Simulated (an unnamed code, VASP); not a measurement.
# TiO2 in two plane-wave programs

Wanted: the spread between two codes on one cell, functional and k mesh. The cell is taken from a series of runs on this material, whose earlier steps may have relaxed, scaled, displaced or heated it; both programs get it as it stands.

Calculated with the unnamed code; plane waves, with VASP 6.6.1 beside it; PBEsol.

**1. Set-up**

It takes space group P3_121 (No. 152, trigonal). Conventional cell: a = 5.704 Å, b = 5.704 Å, c = 6.263 Å, α = 90.00°, β = 90.00°, γ = 120.00°. Ti has 4 O at 1.81 Å nearest. O has 2 Ti at 1.81 Å nearest. Farther neighbours and most contacts between anions are not listed.

**2. The unnamed code: relaxation of cell and atoms, PBEsol**

The unnamed code runs on its PAW soft_1 files.

The relaxed volume is the usual yardstick between codes: in a stiff, nearly cubic crystal its relative difference is about their pressure difference at one cell divided by the bulk modulus.

input.yaml

```yaml
crystal:
  lattice:
    - [5.703982366, 0.0, 0.0]
    - [-2.851991183, 4.9397936317, 0.0]
    - [0.0, 0.0, 6.263151749]
  atoms:
    - { symbol: Ti, position: [0.4952657232, 0.0, 0.3333333333] }
    - { symbol: Ti, position: [0.0, 0.4952657232, 0.6666666667] }
    - { symbol: Ti, position: [0.5047342768, 0.5047342768, 0.0] }
    - { symbol: O, position: [0.4252992909, 0.2215134683, 0.1734306736] }
    - { symbol: O, position: [0.7784865317, 0.2037858226, 0.5067640069] }
    - { symbol: O, position: [0.7962141774, 0.5747007091, 0.8400973402] }
    - { symbol: O, position: [0.2215134683, 0.4252992909, 0.8265693264] }
    - { symbol: O, position: [0.2037858226, 0.7784865317, 0.4932359931] }
    - { symbol: O, position: [0.5747007091, 0.7962141774, 0.1599026598] }
kpoints:
  mp_grid: { grid: [6, 6, 4] }
hamiltonian:
  xc: pbesol
  pseudopotentials: { kind: paw, paw: { folder: soft_1 }, xc_functional: pbe }
scf:
  occupations: { method: fixed }
output:
  forces: true
  stress: true
  eigenvalues: true
basis:
  ecutwfc: 600.0
relax:
  adjacent_minimum: "off"
  f_tol: 0.001
  max_steps: 60
  cell: { stress_tol: 0.01 }
```

Run with:

```bash
> dft run input.yaml --threads 8 --pin off --max-ram 16384MiB --backend cpu --events-out ev --progress --plain --runs-dir out
```

Numbers of over 12 decimals in the logs are rounded to 6 here.

The program printed:

```text
Engine: dft, aarch64-unknown-linux-gnu
Pseudopotentials: kind: paw
Pseudopotential: Ti, paw, valence charge 12, recommended cutoff 420 eV (normal), soft_1/Ti.paw
Pseudopotential: O, paw, valence charge 6, recommended cutoff 420 eV (normal), soft_1/O.paw
Functional definition: PBEsol
  exchange = pbesol_x
  correlation = pbesol_c
Crystal: 9 atoms, lattice volume = 176.474 Å³
Basis set: ecut = 600 eV, 5893 PW (Γ), exchange–correlation on 96×96×108 points (8 copies of the dense FFT grid, shifted against one another)
Bands: 45, of which v1, the nominal top of the filled ones, is band 36 counted from 1 (35 counted from 0)
Symmetry: 6 space group operations
Space group: P3121 (ITA 152), of the structure as read, at distance tolerance 5.6e-5 Å
k-points: 24 of 144 (time reversal used)
Non-local potential: Ti, projectors of the file, l = 0: 3, l = 1: 2, l = 2: 3, l = 3: 1
Non-local potential: O, projectors of the file, l = 0: 2, l = 1: 2, l = 2: 1
PAW form: soft (Blöchl's): semilocal exchange-correlation on the pseudo side does not see the compensation charge
PAW frozen core: Ti, regenerated for the run's functional, and the local potential with it (the file was generated under x = pbe(κ = 0.804, μ = 0.219515), c = pbe(β = 0.066725))
PAW frozen core: O, regenerated for the run's functional, and the local potential with it (the file was generated under x = pbe(κ = 0.804, μ = 0.219515), c = pbe(β = 0.066725))
PAW one-centre angular grid: Ti, 590 points (default); XC on 64 Gauss nodes
PAW one-centre angular grid: O, 110 points (default); XC on 64 Gauss nodes
Initial density: superposition of atomic densities (chi_scale 0.1, normalization cell, long waves kept (reshape's long-wave potential 0.02 eV rms))
Initial wavefunctions: pseudopotential atomic-orbital guess
Functional: x = pbesol(κ = 0.804, μ = 0.123457), c = pbesol(β = 0.046)
SCF iter   1: F=—  HF=-10800.344492 eV  |F-HF|=—  |Δ(HF+E_count)|=         —  Δρ=4.87e-2  dr2=6.08e0  ethr=3.10e-3  ⟨swp⟩=4.0  Hψ=3462  notcnv=0  defer=140
preconditioner: auto → Resta (q_TF=auto, 2.350 Å⁻¹)  ε∞=4.9  [insulator: Δε(μ)=2.922 eV  Ē_g=9.799 eV  n_scr=28 (ndim 8)  ℏωp=19.4 eV  f_vac=0.187  ε∞_Penn≈4.9]
SCF iter   2: F=—  HF=-10798.955630 eV  |F-HF|=—  |Δ(HF+E_count)|=    1.39e0  Δρ=2.63e-2  dr2=1.89e0  ethr=3.10e-3  ⟨swp⟩=2.8  Hψ=2143  notcnv=0  defer=97
SCF iter   3: F=—  HF=-10798.502809 eV  |F-HF|=—  |Δ(HF+E_count)|=   4.53e-1  Δρ=9.50e-3  dr2=2.62e-1  ethr=2.63e-3  ⟨swp⟩=2.0  Hψ=1484  notcnv=0  defer=122
SCF iter   4: F=—  HF=-10798.566005 eV  |F-HF|=—  |Δ(HF+E_count)|=   6.32e-2  Δρ=1.45e-2  dr2=3.56e-1  ethr=3.64e-4  ⟨swp⟩=2.1  Hψ=1973  notcnv=0  defer=139
SCF iter   5: F=—  HF=-10798.519224 eV  |F-HF|=—  |Δ(HF+E_count)|=   4.68e-2  Δρ=2.35e-3  dr2=1.12e-2  ethr=3.64e-4  ⟨swp⟩=2.0  Hψ=1504  notcnv=0  defer=148
SCF iter   6: F=—  HF=-10798.548465 eV  |F-HF|=—  |Δ(HF+E_count)|=   2.92e-2  Δρ=5.02e-4  dr2=3.51e-4  ethr=1.55e-5  ⟨swp⟩=2.0  Hψ=1524  notcnv=0  defer=164
SCF iter   7: F=—  HF=-10798.550408 eV  |F-HF|=—  |Δ(HF+E_count)|=   1.94e-3  Δρ=1.25e-4  dr2=2.30e-5  ethr=4.87e-7  ⟨swp⟩=2.0  Hψ=1632  notcnv=0  defer=164
SCF iter   8: F=—  HF=-10798.550452 eV  |F-HF|=—  |Δ(HF+E_count)|=   4.42e-5  Δρ=2.08e-5  dr2=8.85e-7  ethr=3.20e-8  ⟨swp⟩=2.0  Hψ=1656  notcnv=0  defer=90
SCF iter   9: F=-10798.550456 eV  HF=-10798.550456 eV  |F-HF|=9.04e-8  |Δ(HF+E_count)|=   3.84e-6  Δρ=3.94e-6  dr2=4.81e-8  ethr=1.39e-10  ⟨swp⟩=13.1  Hψ=5154  notcnv=0
SCF 1 converged in 9 iterations: F = -10798.550456 eV  dr2 = 4.81e-8
  greatest PAW one-centre occupation: 0.999 electrons in one spin orbital (limit 2), on the Ti atom at site 2 (counted from 0), in its partial waves of l = 0
relax step   1: F+E_penalty+E_count = -10798.55045619 eV  Δ(F+E_penalty+E_count) = +0.000e0 eV  max|allowed force component| = 8.434e-4 eV/Å  Δτ_max = 0.0000 Å  P = -0.017 GPa  Ω = 176.474 Å³  (9 SCF iters, dr2 threshold 1.00e-7 eV, accepted)
[...]
relax step   2: F+E_penalty+E_count = -10798.55045912 eV  Δ(F+E_penalty+E_count) = -2.928e-6 eV  max|allowed force component| = 5.748e-4 eV/Å  Δτ_max = 0.0001 Å  P = -0.006 GPa  Ω = 176.456 Å³  energy of the carried Pulay correction = +1.166e-6 eV  (6 SCF iters, dr2 threshold 7.67e-10 eV, accepted)
[...]
relax step   3: F+E_penalty+E_count = -10798.55045784 eV  Δ(F+E_penalty+E_count) = +1.285e-6 eV  max|allowed force component| = 5.751e-4 eV/Å  Δτ_max = 0.0000 Å  P = -0.006 GPa  Ω = 176.456 Å³  stress off target by 5.54e-3 GPa  SCF on the basis re-selected at this cell (its energy is not comparable with the rows above)  (5 SCF iters)
basis re-selected at this cell: Δ(F+E_penalty+E_count) = +1.285e-6 eV, ΔP = -0.000 GPa vs the last step (what re-selecting the basis moved, of the pressure what is left beyond the Pulay correction that the steps carried, after the strain that the cell walked since its last selection, with what the two solves' SCF thresholds leave and, on support functions, any second-order correction that the steps lacked; it is no m [...]
SCF converged after 5 iterations
Free energy (F): -10798.550458 eV
Harris-Foulkes:  -10798.550458 eV  (|F-HF|=1.82e-12)
Internal energy: -10798.550458 eV  (E = F + TS)
E sigma→0 (E₀):  -10798.550458 eV
Fermi energy:    0.761376 eV
--- Per-component energies (eV) ---
  E_band       = -1091.980722
  E_kinetic    = 1843.747819
  E_local      = -8357.405359  (includes V_loc(G=0)·N_el)
  E_nonlocal   = 496.165858
  E_hartree    = 3337.918470
  E_xc         = -767.010105
  E_vxc        = -974.850021  (∫ρ·V_xc dr)
  E_paw        = -3990.090651  (= ΣΔE_a)
  E_vpaw       = -775.477050  (= ΣTr[D̂ρ^β])
  E_aug_tail   = 0.001104  (compensation charges beyond the density's cutoff)
  E_ewald      = -3362.507475
  E_core_change = 0.629881  (= ΣΔE_core)
  E_smearing   = -0.000000  (= −TS)
  E_closure    = 0.000000  (closes the sum)
  Σ components = -10798.550458   (vs F -10798.550458, Δ=0.00e0)
--- Forces (eV/Å), atoms counted from 1 ---
  atom   1  Ti    -0.00031697     0.00000000     0.00000000
  atom   2  Ti     0.00015849    -0.00027450     0.00000000
  atom   3  Ti     0.00015849     0.00027450     0.00000000
  atom   4  O      0.00031001    -0.00042940    -0.00057511
  atom   5  O      0.00021687     0.00048318    -0.00057511
  atom   6  O     -0.00052688    -0.00005378    -0.00057511
  atom   7  O     -0.00052688     0.00005378     0.00057511
  atom   8  O      0.00031001     0.00042940     0.00057511
  atom   9  O      0.00021687    -0.00048318     0.00057511
  max |Σ_I F_I| component: 1.35e-17 eV/Å
--- Stress (GPa, compression-positive) ---
       -0.005538      -0.000000       0.000000
       -0.000000      -0.005538      -0.000000
        0.000000      -0.000000      -0.005496
  P = ⅓ Tr σ = -0.0055 GPa (-0.055 kbar)
--- Band table (eV; the first three rows and the last of 24) ---
  k-point 0: bands = [... 32 lower, -0.1316, 0.4474, 0.4474, 0.5689, 4.1993, 4.9011, 4.9011, 5.4956, ... 5 higher]
  k-point 1: bands = [... 32 lower, 0.3024, 0.4565, 0.6515, 0.6682, 4.3523, 4.4837, 5.0122, 5.2366, ... 5 higher]
  k-point 2: bands = [... 32 lower, 0.2577, 0.7177, 0.7614, 0.7614, 4.2793, 4.6984, 4.6984, 5.0913, ... 5 higher]
  k-point 23: bands = [... 32 lower, -0.0470, 0.1697, 0.1697, 0.3691, 5.0188, 5.2640, 5.2640, 5.5309, ... 5 higher]
--- Relaxed structure (2 steps of the walk, 2 accepted, 1 SCFs on fresh bases) ---
  F+E_penalty+E_count = -10798.55045784 eV   max|allowed force component| = 5.751e-4 eV/Å   (the final SCF, on the basis selected at the relaxed cell)
  cell:  # Å, volume = 176.4560 Å³
    - [5.703788, 0, 0]
    - [-2.851894, 4.939625, 0]
    - [0, 0, 6.262954]
  atoms:
    - { symbol: Ti, position: [0.495278, 0, 0.333333] }
    - { symbol: Ti, position: [5.551353720633465e-17, 0.495278, 0.666667] }
    - { symbol: Ti, position: [0.504722, 0.504722, 0] }
    - { symbol: O, position: [0.425293, 0.221492, 0.173419] }
    - { symbol: O, position: [0.778508, 0.203801, 0.506752] }
    - { symbol: O, position: [0.796199, 0.574707, 0.840086] }
    - { symbol: O, position: [0.221492, 0.425293, 0.826581] }
    - { symbol: O, position: [0.203801, 0.778508, 0.493248] }
    - { symbol: O, position: [0.574707, 0.796199, 0.159914] }
```

Run time: 14 s. Hardware: 8 threads of Arm Neoverse V1, shared host; peak memory 1 GiB.

The column dr2 measures how far the density is from self-consistency, as an energy; F and HF (Harris–Foulkes) agree once it is small.

(Continued in part 2 of 2.)

[Lines on the potential files, build, host, timing and source positions are cut from VASP's logs without a mark.]

[Logs are printed without paths, hosts, clocks, repeated set-up lines and the standing remarks that a program may print on its own settings, such as how far it seeks lower states.]

[Hosts, paths, dates, database ids (printed as entryN), source tags and the programs' standing remarks are cut or masked in the printed files.]

[VASP runs that did not converge can be left out without a line of their own.]
